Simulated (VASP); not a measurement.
# LuAs (Fm-3m) in VASP: single point with PBEsol

Aim: the single point of LuAs with PBEsol.

Program: VASP 6.6.1. These are calculated values, not measurements. Logs are shortened: lines on timing, memory, paths and dates and some standing lists are left out, and cuts for length are marked.

### Step 1. The cell of the first run

It takes space group Fm-3m (No. 225, cubic). The conventional cell has a = 5.676 Å, b = 5.676 Å, c = 5.676 Å, α = 90.00°, β = 90.00°, γ = 90.00°. Within 3.7 Å of Lu (site symmetry m-3m) lie 6 As at 2.84 Å. Within 3.7 Å of As (site symmetry m-3m) lie 6 Lu at 2.84 Å.

### Step 2. Single point, PBEsol

INCAR

```
ALGO = Normal ; EDIFF = 1E-7
ENCUT = 520 ; GGA = PS
ISIF = 2 ; ISMEAR = -1
LASPH = T ; LCHARG = T
LELF = T ; LREAL = F
LVHAR = T ; LWAVE = F
NBANDS = 22 ; NELM = 60
PREC = Accurate ; SIGMA = 0.1
```

KPOINTS

```
k-points
0
Gamma
  7 7 7
```

POSCAR

```
LuAs
1.0
    0.0000000000      2.8381907500      2.8381907500
    2.8381907500      0.0000000000      2.8381907500
    2.8381907500      2.8381907500      0.0000000000
Lu As
1 1
Direct
    0.5000000000      0.5000000000      0.5000000000
    0.0000000000      0.0000000000      0.0000000000
```

Potentials or basis: VASP PAW PBE potentials, release 64 (Lu, As).

On the command line:

```sh
$ cat potpaw_PBE.64/Lu/POTCAR potpaw_PBE.64/As/POTCAR > POTCAR
$ mpirun -np 1 vasp_std > vasp.out
```

OUTCAR:

```text
EDIFF = 1E-7
   ENCUT = 520
   GGA = PS
   ISIF = 2
   ISMEAR = -1
   LASPH = T
   LREAL = F
   NELM = 60
   PREC = Accurate

 ion  position               nearest neighbor table
   1  0.500  0.500  0.500-   2 2.84   2 2.84   2 2.84   2 2.84   2 2.84   2 2.84
   2  0.000  0.000  0.000-   1 2.84   1 2.84   1 2.84   1 2.84   1 2.84   1 2.84

  LATTYP: Found a face centered cubic cell.
 ALAT       =     5.6763815000

  Lattice vectors:

 A1 = (   0.0000000000,   2.8381907500,   2.8381907500)
 A2 = (   2.8381907500,   0.0000000000,   2.8381907500)
 A3 = (   2.8381907500,   2.8381907500,   0.0000000000)

Analysis of symmetry for initial positions (statically):
=====================================================================
 Subroutine PRICEL returns:
 Original cell was already a primitive cell.

 Routine SETGRP: Setting up the symmetry group for a
 face centered cubic supercell.

 Subroutine GETGRP returns: Found 48 space group operations
 (whereof 48 operations were pure point group operations)
 out of a pool of 48 trial point group operations.

The static configuration has the point symmetry O_h .

Analysis of symmetry for dynamics (positions and initial velocities):
=====================================================================
 Subroutine PRICEL returns:
 Original cell was already a primitive cell.

 Routine SETGRP: Setting up the symmetry group for a
 face centered cubic supercell.

 Subroutine GETGRP returns: Found 48 space group operations
 (whereof 48 operations were pure point group operations)
 out of a pool of 48 trial point group operations.

The dynamic configuration has the point symmetry O_h .

 Subroutine INISYM returns: Found 48 space group operations
 (whereof 48 operations are pure point group operations),
 and found     1 'primitive' translations

----------------------------------------------------------------------------------------

                                     Primitive cell

  volume of cell :      45.7251

  direct lattice vectors                    reciprocal lattice vectors
     0.000000000  2.838190750  2.838190750    -0.176168568  0.176168568  0.176168568
     2.838190750  0.000000000  2.838190750     0.176168568 -0.176168568  0.176168568
     2.838190750  2.838190750  0.000000000     0.176168568  0.176168568 -0.176168568

  length of vectors
     4.013807851  4.013807851  4.013807851     0.305132910  0.305132910  0.305132910

  position of ions in fractional coordinates (direct lattice)
     0.500000000  0.500000000  0.500000000
     0.000000000  0.000000000  0.000000000

  ion indices of the primitive-cell ions
   primitive index   ion index
                 1           1
                 2           2

----------------------------------------------------------------------------------------

 KPOINTS: k-points

Automatic generation of k-mesh.
 Grid dimensions read from file:
 generate k-points for:    7    7    7

 Generating k-lattice:

  Cartesian coordinates                     Fractional coordinates (reciprocal lattice)
    -0.025166938  0.025166938  0.025166938     0.142857143  0.000000000  0.000000000
     0.025166938 -0.025166938  0.025166938     0.000000000  0.142857143  0.000000000
     0.025166938  0.025166938 -0.025166938     0.000000000  0.000000000  0.142857143

  Length of vectors
     0.043590416  0.043590416  0.043590416

  Shift w.r.t. Gamma in fractional coordinates (k-lattice)
     0.000000000  0.000000000  0.000000000

 Subroutine IBZKPT returns following result:
 ===========================================

 Found     20 irreducible k-points:

 Following reciprocal coordinates:
            Coordinates               Weight
  0.000000  0.000000  0.000000      1.000000
  0.142857  0.000000  0.000000      8.000000
  0.285714  0.000000  0.000000      8.000000
  0.428571  0.000000  0.000000      8.000000
  0.142857  0.142857  0.000000      6.000000
  0.285714  0.142857  0.000000     24.000000
[... 12 lines left out ...]
 -0.428571  0.428571  0.142857     24.000000
 -0.285714  0.428571  0.142857     24.000000
   k-points           NKPTS =     20   k-points in BZ     NKDIM =     20   number of bands    NBANDS=     22
   number of dos      NEDOS =    301   number of ions     NIONS =      2
   total plane-waves  NPLWV =  27000
   dimension x,y,z NGX =    30 NGY =   30 NGZ =   30
   dimension x,y,z NGXF=    60 NGYF=   60 NGZF=   60
   ions per type =               1   1
   NGX,Y,Z   is equivalent  to a cutoff of  12.43, 12.43, 12.43 a.u.
   NGXF,Y,Z  is equivalent  to a cutoff of  24.85, 24.85, 24.85 a.u.
 SYSTEM =  unknown system
   PREC   = accura    normal or accurate (medium, high low for compatibility)
   ISTART =      0    job   : 0-new  1-cont  2-samecut
   ICHARG =      2    charge: 1-file 2-atom 10-const
   ISPIN  =      1    spin polarized calculation?
   LNONCOLLINEAR =      F non collinear calculations
   LSORBIT =      F    spin-orbit coupling
   LASPH  =      T    aspherical Exc in radial PAW
   ENCUT  =  520.0 eV  38.22 Ry    6.18 a.u.   7.46  7.46  7.46*2*pi/ulx,y,z
   NELM   =     60;   NELMIN=  2; NELMDL= -5     # of ELM steps
   EDIFF  = 0.1E-06   stopping-criterion for ELM
   LREAL  =      F    real-space projection
   EDIFFG = 0.1E-05   stopping-criterion for IOM
   NSW    =      0    number of steps for IOM
   IBRION =     -1    ionic relax: 0-MD 1-quasi-New 2-CG
   NFREE  =      0    steps in history (QN), initial steepest desc. (CG)
   ISIF   =      2    stress and relaxation
   ISYM   =      2    0-nonsym 1-usesym 2-fastsym
   POTIM  = 0.5000    time-step for ionic-motion
   TEBEG  =    0.0;   TEEND  =   0.0 temperature during run
   PSTRESS=    0.0 pullay stress
   NELECT =      30.0000    total number of electrons
   NUPDOWN=      -1.0000    fix difference up-down
   EMIN   =  10.00;   EMAX   =-10.00  energy-range for DOS
   EFERMI =   0.00;   METHOD = LEGACY
   ISMEAR =    -1;   SIGMA  =   0.10  broadening in eV -4-tet -1-fermi 0-gaus
   EFERMI_NEDOS =   21; number of points for ismear=-14 and -15
   IALGO  =     38    algorithm
   IMIX   =      4    mixing-type and parameters
     AMIX     =   0.40;   BMIX     =  1.00
     AMIX_MAG =   1.60;   BMIX_MAG =  1.00
  volume/ion in A,a.u.               =      22.86       154.28
  Fermi-wavevector in a.u.,A,eV,Ry     =   1.422537  2.688206 27.532919  2.023612
  Thomas-Fermi vector in A             =   2.543231
   LORBIT       =      0    0 simple, 1 ext, 2 COOP (PROOUT), +10 PAW based schemes
   GGA     = PS    functional components
   LHFCALC =     F    Hartree Fock is set to
   AEXX    =    0.0000 exact exchange contribution
   IVDW    =     0    specifies the selected vdW correction
   LEPSILON=     F    determine dielectric tensor
   LRPA    =     F    only Hartree local field effects (RPA)
 non-spin polarized calculation
  energy-cutoff  :      520.00
  volume of cell :       45.73
 maximum number of plane-waves:      1248
 NGX is ok and might be reduce to    30
   NGX = 15   NGY = 15   NGZ = 15

 number of electron      30.0000006 magnetization

 Free energy of the ion-electron system (eV)
  ---------------------------------------------------
  ext. energy  EPLUGINS =         0.00000000
  ---------------------------------------------------
  free energy    TOTEN  =       -12.97310125 eV

  energy without entropy =      -12.96453053  energy(sigma->0) =      -12.96881589

 E-fermi :   3.4861     XC(G=0): -10.9112

 val. band max:        3.3810737855   @ k =   0.1429   0.1429   0.0000
 cond. band min:       3.6396854974   @ k =   0.2857   0.2857   0.0000
 fundamental gap:      0.2586117119
 Fermi energy:         3.4860815579

 k-point     1 :       0.0000    0.0000    0.0000
  band No.  band energies     occupation
      1     -52.4803      2.00000
      2     -23.1144      2.00000
      3     -23.1144      2.00000
      4     -23.1144      2.00000
      5      -7.9949      2.00000
      6      -1.2509      2.00000
[... 14 lines left out ...]
     21       6.8958      0.00000
     22      11.5996      0.00000

 k-point     2 :       0.1429    0.0000    0.0000
  band No.  band energies     occupation
      1     -52.4797      2.00000
      2     -23.1410      2.00000
      3     -23.1166      2.00000
      4     -23.1166      2.00000
      5      -7.7428      2.00000
      6      -1.2587      2.00000
[... 14 lines left out ...]
     21       8.4836      0.00000
     22      12.4032      0.00000

 k-point     3 :       0.2857    0.0000    0.0000
  band No.  band energies     occupation
      1     -52.4781      2.00000
      2     -23.1998      2.00000
      3     -23.1216      2.00000
      4     -23.1216      2.00000
      5      -7.0835      2.00000
      6      -1.2819      2.00000
[... 14 lines left out ...]
     21      10.0674      0.00000
     22      12.6687      0.00000

 k-point     4 :       0.4286    0.0000    0.0000
  band No.  band energies     occupation
      1     -52.4769      2.00000
      2     -23.2461      2.00000
      3     -23.1256      2.00000
      4     -23.1256      2.00000
      5      -6.3889      2.00000
      6      -1.4034      2.00000
[... 14 lines left out ...]
     21      10.9022      0.00000
     22      12.4389      0.00000

 k-point     5 :       0.1429    0.1429    0.0000
  band No.  band energies     occupation
      1     -52.4794      2.00000
      2     -23.1380      2.00000
      3     -23.1232      2.00000
      4     -23.1232      2.00000
      5      -7.6756      2.00000
      6      -1.2490      2.00000
[... 317 lines left out ...]
 k-point    18 :      -0.4286    0.2857    0.1429
  band No.  band energies     occupation
      1     -52.4761      2.00000
      2     -23.2219      2.00000
      3     -23.1674      2.00000
      4     -23.1403      2.00000
      5      -6.4066      2.00000
      6      -1.2422      2.00000
[... 14 lines left out ...]
     21      10.8060      0.00000
     22      12.8166      0.00000

 k-point    19 :      -0.4286    0.4286    0.1429
  band No.  band energies     occupation
      1     -52.4757      2.00000
      2     -23.2164      2.00000
      3     -23.1715      2.00000
      4     -23.1576      2.00000
      5      -6.5213      2.00000
      6      -1.2323      2.00000
[... 14 lines left out ...]
     21      10.0171      0.00000
     22      13.4993      0.00000

 k-point    20 :      -0.2857    0.4286    0.1429
  band No.  band energies     occupation
      1     -52.4756      2.00000
      2     -23.2001      2.00000
      3     -23.1962      2.00000
      4     -23.1544      2.00000
      5      -6.3939      2.00000
      6      -1.2346      2.00000
[... 14 lines left out ...]
     21      11.6295      0.00000
     22      13.4079      0.00000

------------------------ aborting loop because EDIFF is reached ----------------------------------------

  FORCE on cell =-STRESS in cart. coord.  units (eV):
  Direction    XX          YY          ZZ          XY          YZ          ZX
  --------------------------------------------------------------------------------------
  -------------------------------------------------------------------------------------
  Total       -0.6881487     -0.6881487     -0.6881487      0.0000000      0.0000000     -0.0000000
  in kB      -24.1122718    -24.1122718    -24.1122718      0.0000000      0.0000000     -0.0000000
  external PRESSURE =     -24.1122718 kB  Pullay stress =       0.0000000 kB

 VOLUME and BASIS-vectors are now :
 -----------------------------------------------------------------------------
  energy-cutoff  :      520.00
  volume of cell :       45.73
      direct lattice vectors                 reciprocal lattice vectors
     0.000000000  2.838190750  2.838190750    -0.176168568  0.176168568  0.176168568
     2.838190750  0.000000000  2.838190750     0.176168568 -0.176168568  0.176168568
     2.838190750  2.838190750  0.000000000     0.176168568  0.176168568 -0.176168568

 POSITION                                       TOTAL-FORCE (eV/Angst)
 -----------------------------------------------------------------------------------
      2.83819      2.83819      2.83819        -0.000000      0.000000     -0.000000
      0.00000      0.00000      0.00000         0.000000     -0.000000      0.000000
 -----------------------------------------------------------------------------------
    total drift:                                0.000000     -0.000000      0.000000

  FREE ENERGIE OF THE ION-ELECTRON SYSTEM (eV)
  ---------------------------------------------------
  free  energy   TOTEN  =       -12.9731012454 eV

  energy  without entropy=      -12.9645305286  energy(sigma->0) =      -12.96881589
```

Run time: 27 s. Hardware: 1 thread of Intel Xeon Platinum 8259CL at 2.50GHz (Skylake/Cascade Lake), shared host; peak memory 0.19 GiB.

What came out:

```
Free energy            : -12.9731 eV
Pressure               : -2.4 GPa
Band gap on the k mesh : zero (bands 15 and 16 overlap by 1.15 eV)
```

Caveat: the PAW data sets were made with another functional, which shifts forces and pressure a little; spin-orbit coupling is left out, which moves the levels of the heavy elements.

The gap in the log of VASP goes by the Fermi energy; the results here count the filled bands.